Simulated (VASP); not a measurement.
# Ta2O5 (I-42m) in VASP: notebook

Runs on Ta2O5. Level: PBEsol. Tasks: single point.

Everything below comes from runs of VASP 6.6.1. Logs are shortened: lines on timing, memory, paths and dates and some standing lists are left out, and cuts for length are marked.

### Step 1. The cell of the first run

It takes space group I-42m (No. 121, tetragonal). The conventional cell has a = 5.451 Å, b = 5.451 Å, c = 9.577 Å, α = 90.00°, β = 90.00°, γ = 90.00°. Ta (site symmetry 2mm) has 5 O at 1.88 to 2.12 Å within 2.5 Å. Within 2.5 Å of O (site symmetry -42m) lie 2 Ta at 1.88 Å. O (site symmetry m) has 2 Ta at 1.99 to 2.12 Å within 2.6 Å.

### Step 2. Single point, PBEsol (atoms displaced along a vibrational mode, the cell strained)

INCAR

```
PREC = Accurate ; ENCUT = 520
EDIFF = 1E-7 ; ISMEAR = 0
SIGMA = 0.05 ; LREAL = F
LASPH = T ; NELM = 80
ALGO = Normal ; ISIF = 2
LWAVE = F ; LCHARG = F
GGA = PS ; NBANDS = 35
```

KPOINTS

```
regular mesh
0
Gamma
  8 8 8
```

POSCAR

```
Ta2O5
1.0
   -2.7253366840      2.7253366840      4.7884217886
    2.7253366840     -2.7253366840      4.7884217886
    2.7253366840      2.7253366840     -4.7884217886
Ta O
2 5
Direct
    0.1967529825      0.1967529825      0.0000000000
    0.8032470175      0.8032470175      0.0000000000
    0.0000000000      0.0000000000      0.0000000000
    0.4756579021     -0.0749315692      0.0000000000
   -0.0749315692      0.4756579021      0.0000000000
    0.0749315692      0.0749315692      0.5505894714
    0.5243420979      0.5243420979      0.4494105286
```

Potentials or basis: VASP PAW PBE potentials, release 64 (Ta_pv, O).

Started as:

```sh
$ cat potpaw_PBE.64/Ta_pv/POTCAR potpaw_PBE.64/O/POTCAR > POTCAR
$ mpirun -np 1 vasp_std > vasp.out
```

OUTCAR:

```text
PREC = Accurate
   ENCUT = 520
   EDIFF = 1E-7
   ISMEAR = 0
   LREAL = F
   LASPH = T
   NELM = 80
   ISIF = 2
   GGA = PS

 ion  position               nearest neighbor table
   1  0.197  0.197  0.000-   3 1.88   6 1.99   7 1.99   4 2.12   5 2.12
   2  0.803  0.803  0.000-   3 1.88   4 1.99   5 1.99   7 2.12   6 2.12
   3  0.000  0.000  0.000-   1 1.88   2 1.88
   4  0.476  0.925  0.000-   2 1.99   1 2.12
   5  0.925  0.476  0.000-   2 1.99   1 2.12
   6  0.075  0.075  0.551-   1 1.99   2 2.12
   7  0.524  0.524  0.449-   1 1.99   2 2.12

  LATTYP: Found a body centered tetragonal cell.
 ALAT       =     5.4506733680
 C/A-ratio  =     1.7570019208

  Lattice vectors:

 A1 = (  -2.7253366840,   2.7253366840,   4.7884217886)
 A2 = (   2.7253366840,  -2.7253366840,   4.7884217886)
 A3 = (   2.7253366840,   2.7253366840,  -4.7884217886)

Analysis of symmetry for initial positions (statically):
=====================================================================
 Subroutine PRICEL returns:
 Original cell was already a primitive cell.

 Routine SETGRP: Setting up the symmetry group for a
 body centered tetragonal supercell.

 Subroutine GETGRP returns: Found  8 space group operations
 (whereof  8 operations were pure point group operations)
 out of a pool of 16 trial point group operations.

The static configuration has the point symmetry D_2d.

Analysis of symmetry for dynamics (positions and initial velocities):
=====================================================================
 Subroutine PRICEL returns:
 Original cell was already a primitive cell.

 Routine SETGRP: Setting up the symmetry group for a
 body centered tetragonal supercell.

 Subroutine GETGRP returns: Found  8 space group operations
 (whereof  8 operations were pure point group operations)
 out of a pool of 16 trial point group operations.

The dynamic configuration has the point symmetry D_2d.

 Subroutine INISYM returns: Found  8 space group operations
 (whereof  8 operations are pure point group operations),
 and found     1 'primitive' translations

----------------------------------------------------------------------------------------

                                     Primitive cell

  volume of cell :     142.2632

  direct lattice vectors                    reciprocal lattice vectors
    -2.725336684  2.725336684  4.788421789     0.000000000  0.183463571  0.104418537
     2.725336684 -2.725336684  4.788421789     0.183463571  0.000000000  0.104418537
     2.725336684  2.725336684 -4.788421789     0.183463571  0.183463571  0.000000000

  length of vectors
     6.146861257  6.146861257  6.146861257     0.211097401  0.211097401  0.259456670

  position of ions in fractional coordinates (direct lattice)
     0.196752983  0.196752983  0.000000000
     0.803247017  0.803247017  0.000000000
     0.000000000  0.000000000  0.000000000
     0.475657902  0.925068431  0.000000000
     0.925068431  0.475657902  0.000000000
     0.074931569  0.074931569  0.550589471
     0.524342098  0.524342098  0.449410529

  ion indices of the primitive-cell ions
   primitive index   ion index
                 1           1
                 2           2
                 3           3
                 4           4
                 5           5
                 6           6
                 7           7

----------------------------------------------------------------------------------------

 KPOINTS: regular mesh

Automatic generation of k-mesh.
 Grid dimensions read from file:
 generate k-points for:    8    8    8

 Generating k-lattice:

  Cartesian coordinates                     Fractional coordinates (reciprocal lattice)
     0.000000000  0.022932946  0.013052317     0.125000000  0.000000000  0.000000000
     0.022932946  0.000000000  0.013052317     0.000000000  0.125000000  0.000000000
     0.022932946  0.022932946  0.000000000     0.000000000  0.000000000  0.125000000

  Length of vectors
     0.026387175  0.026387175  0.032432084

  Shift w.r.t. Gamma in fractional coordinates (k-lattice)
     0.000000000  0.000000000  0.000000000

 Subroutine IBZKPT returns following result:
 ===========================================

 Found     59 irreducible k-points:

 Following reciprocal coordinates:
            Coordinates               Weight
  0.000000  0.000000  0.000000      1.000000
  0.125000  0.000000  0.000000      8.000000
  0.250000  0.000000  0.000000      8.000000
  0.375000 -0.000000  0.000000      8.000000
  0.500000  0.000000  0.000000      4.000000
  0.125000  0.125000  0.000000      8.000000
[... 16 lines left out ...]
  0.250000  0.125000  0.125000     16.000000
  0.375000  0.125000  0.125000      8.000000
 [... further k-points ...]
   k-points           NKPTS =     59   k-points in BZ     NKDIM =     59   number of bands    NBANDS=     35
   number of dos      NEDOS =    301   number of ions     NIONS =      7
   total plane-waves  NPLWV = 110592
   dimension x,y,z NGX =    48 NGY =   48 NGZ =   48
   dimension x,y,z NGXF=    96 NGYF=   96 NGZF=   96
   ions per type =               2   5
   NGX,Y,Z   is equivalent  to a cutoff of  12.98, 12.98, 12.98 a.u.
   NGXF,Y,Z  is equivalent  to a cutoff of  25.96, 25.96, 25.96 a.u.
 SYSTEM =  unknown system
   PREC   = accura    normal or accurate (medium, high low for compatibility)
   ISTART =      0    job   : 0-new  1-cont  2-samecut
   ICHARG =      2    charge: 1-file 2-atom 10-const
   ISPIN  =      1    spin polarized calculation?
   LNONCOLLINEAR =      F non collinear calculations
   LSORBIT =      F    spin-orbit coupling
   LASPH  =      T    aspherical Exc in radial PAW
   ENCUT  =  520.0 eV  38.22 Ry    6.18 a.u.  11.43 11.43 11.43*2*pi/ulx,y,z
   NELM   =     80;   NELMIN=  2; NELMDL= -5     # of ELM steps
   EDIFF  = 0.1E-06   stopping-criterion for ELM
   LREAL  =      F    real-space projection
   EDIFFG = 0.1E-05   stopping-criterion for IOM
   NSW    =      0    number of steps for IOM
   IBRION =     -1    ionic relax: 0-MD 1-quasi-New 2-CG
   NFREE  =      0    steps in history (QN), initial steepest desc. (CG)
   ISIF   =      2    stress and relaxation
   ISYM   =      2    0-nonsym 1-usesym 2-fastsym
   POTIM  = 0.5000    time-step for ionic-motion
   TEBEG  =    0.0;   TEEND  =   0.0 temperature during run
   PSTRESS=    0.0 pullay stress
   NELECT =      52.0000    total number of electrons
   NUPDOWN=      -1.0000    fix difference up-down
   EMIN   =  10.00;   EMAX   =-10.00  energy-range for DOS
   EFERMI =   0.00;   METHOD = LEGACY
   ISMEAR =     0;   SIGMA  =   0.05  broadening in eV -4-tet -1-fermi 0-gaus
   EFERMI_NEDOS =   21; number of points for ismear=-14 and -15
   IALGO  =     38    algorithm
   IMIX   =      4    mixing-type and parameters
     AMIX     =   0.40;   BMIX     =  1.00
     AMIX_MAG =   1.60;   BMIX_MAG =  1.00
  volume/ion in A,a.u.               =      20.32       137.15
  Fermi-wavevector in a.u.,A,eV,Ry     =   1.170519  2.211960 18.641535  1.370114
  Thomas-Fermi vector in A             =   2.306976
   LORBIT       =      0    0 simple, 1 ext, 2 COOP (PROOUT), +10 PAW based schemes
   GGA     = PS    functional components
   LHFCALC =     F    Hartree Fock is set to
   AEXX    =    0.0000 exact exchange contribution
   IVDW    =     0    specifies the selected vdW correction
   LEPSILON=     F    determine dielectric tensor
   LRPA    =     F    only Hartree local field effects (RPA)
 non-spin polarized calculation
 Gauss-broadening in eV      SIGMA  =   0.05
  energy-cutoff  :      520.00
  volume of cell :      142.26
 maximum number of plane-waves:      3866
 NGX is ok and might be reduce to    48
   NGX = 23   NGY = 23   NGZ = 23

 number of electron      51.9999997 magnetization

 Free energy of the ion-electron system (eV)
  ---------------------------------------------------
  ext. energy  EPLUGINS =         0.00000000
  ---------------------------------------------------
  free energy    TOTEN  =       -68.81201105 eV

  energy without entropy =      -68.81201105  energy(sigma->0) =      -68.81201105

 E-fermi :  -1.1104     XC(G=0):  -8.0624

 val. band max:       -1.3678562107   @ k =   0.5000   0.5000   0.5000
 cond. band min:       0.6238073005   @ k =   0.0000   0.0000   0.0000
 fundamental gap:      1.9916635112
 Fermi energy:        -1.1103534243

 k-point     1 :       0.0000    0.0000    0.0000
  band No.  band energies     occupation
      1     -36.5158      2.00000
      2     -36.4199      2.00000
      3     -36.2093      2.00000
      4     -36.2093      2.00000
      5     -36.1525      2.00000
      6     -36.1525      2.00000
[... 27 lines left out ...]
     34       4.1133      0.00000
     35       4.2675      0.00000

 k-point     2 :       0.1250    0.0000    0.0000
  band No.  band energies     occupation
      1     -36.5157      2.00000
      2     -36.4202      2.00000
      3     -36.2074      2.00000
      4     -36.2074      2.00000
      5     -36.1544      2.00000
      6     -36.1544      2.00000
[... 27 lines left out ...]
     34       4.0359      0.00000
     35       4.4688      0.00000

 k-point     3 :       0.2500    0.0000    0.0000
  band No.  band energies     occupation
      1     -36.5155      2.00000
      2     -36.4209      2.00000
      3     -36.2021      2.00000
      4     -36.2020      2.00000
      5     -36.1597      2.00000
      6     -36.1597      2.00000
[... 27 lines left out ...]
     34       3.8545      0.00000
     35       4.6491      0.00000
[... 723 lines left out ...]
 k-point    23 :       0.2500    0.1250    0.1250
  band No.  band energies     occupation
      1     -36.5150      2.00000
      2     -36.4214      2.00000
      3     -36.2101      2.00000
      4     -36.1973      2.00000
      5     -36.1645      2.00000
      6     -36.1519      2.00000
[... 27 lines left out ...]
     34       4.4475      0.00000
     35       4.8578      0.00000

 k-point    24 :       0.3750    0.1250    0.1250
  band No.  band energies     occupation
      1     -36.5149      2.00000
      2     -36.4215      2.00000
      3     -36.2051      2.00000
      4     -36.2050      2.00000
      5     -36.1569      2.00000
      6     -36.1569      2.00000
[... 27 lines left out ...]
     34       4.5462      0.00000
     35       5.2679      0.00000

 [... further k-points ...]

------------------------ aborting loop because EDIFF is reached ----------------------------------------

  FORCE on cell =-STRESS in cart. coord.  units (eV):
  Direction    XX          YY          ZZ          XY          YZ          ZX
  --------------------------------------------------------------------------------------
  -------------------------------------------------------------------------------------
  Total      -21.1402492    -21.1402492     -6.3950175      0.0000000      0.0000000      0.0000000
  in kB     -238.0827719   -238.0827719    -72.0210760      0.0000000      0.0000000      0.0000000
  external PRESSURE =    -182.7288733 kB  Pullay stress =       0.0000000 kB

 VOLUME and BASIS-vectors are now :
 -----------------------------------------------------------------------------
  energy-cutoff  :      520.00
  volume of cell :      142.26
      direct lattice vectors                 reciprocal lattice vectors
    -2.725336684  2.725336684  4.788421789     0.000000000  0.183463571  0.104418537
     2.725336684 -2.725336684  4.788421789     0.183463571  0.000000000  0.104418537
     2.725336684  2.725336684 -4.788421789     0.183463571  0.183463571  0.000000000

 POSITION                                       TOTAL-FORCE (eV/Angst)
 -----------------------------------------------------------------------------------
      0.00000      0.00000      1.88427         0.000000      0.000000      3.525100
      0.00000      0.00000      7.69257         0.000000      0.000000     -3.525100
      0.00000      0.00000      0.00000         0.000000      0.000000     -0.000000
      1.22480     -1.22480      6.70727        -0.262841      0.262841      1.400973
     -1.22480      1.22480      6.70727         0.262841     -0.262841      1.400973
      1.50054      1.50054     -1.91885         0.262841      0.262841     -1.400973
      1.22479      1.22479      2.86958        -0.262841     -0.262841     -1.400973
 -----------------------------------------------------------------------------------
    total drift:                                0.000000      0.000000     -0.000000

  FREE ENERGIE OF THE ION-ELECTRON SYSTEM (eV)
  ---------------------------------------------------
  free  energy   TOTEN  =       -68.8120110530 eV

  energy  without entropy=      -68.8120110530  energy(sigma->0) =      -68.81201105
```

Wall time 4.4 min (1 thread of AMD EPYC 9R45 (Zen 5), shared host); peak memory 0.43 GiB.

What came out:

- Free energy: -68.8120 eV
- Pressure: -18.3 GPa
- Largest force: 3.525 eV/Å
- Band gap on the k mesh: 1.99 eV (least direct gap 2.03 eV)

Forces in eV/Å, atoms in the order of the input:
```
Ta   0.000  0.000  3.525
Ta   0.000  0.000 -3.525
O    0.000  0.000  0.000
O   -0.263  0.263  1.401
O    0.263 -0.263  1.401
O    0.263  0.263 -1.401
O   -0.263 -0.263 -1.401
```

Levels at points of the mesh, in eV from the valence-band top:
| k point | band 23 | band 24 | band 25 | band 26 | band 27 | band 28 | band 29 | band 30 |
| --- | --- | --- | --- | --- | --- | --- | --- | --- |
| (0.00, 0.00, 0.00) | -1.57 | -0.62 | -0.62 | -0.04 | 1.99 | 3.61 | 3.61 | 4.19 |
| (0.50, 0.00, 0.00) | -1.06 | -1.05 | -0.45 | -0.39 | 2.70 | 2.79 | 3.71 | 3.98 |
| (0.50, 0.50, 0.00) | -1.83 | -1.77 | -0.66 | -0.64 | 3.28 | 3.44 | 3.96 | 4.03 |
| (0.50, 0.50, 0.50) | -1.32 | -0.70 | -0.70 | 0.00 | 2.10 | 3.32 | 3.32 | 4.64 |

Caveat: the cell differs from its parent crystal (atoms displaced along a vibrational mode, the cell strained); the stress differs along the axes, from -24 to -7 GPa; the PAW data sets were made with another functional, which shifts forces and pressure a little; spin-orbit coupling is left out, which moves the levels of the heavy elements. A k mesh can miss the band edges.

(Part 1 of 2 ends here.)
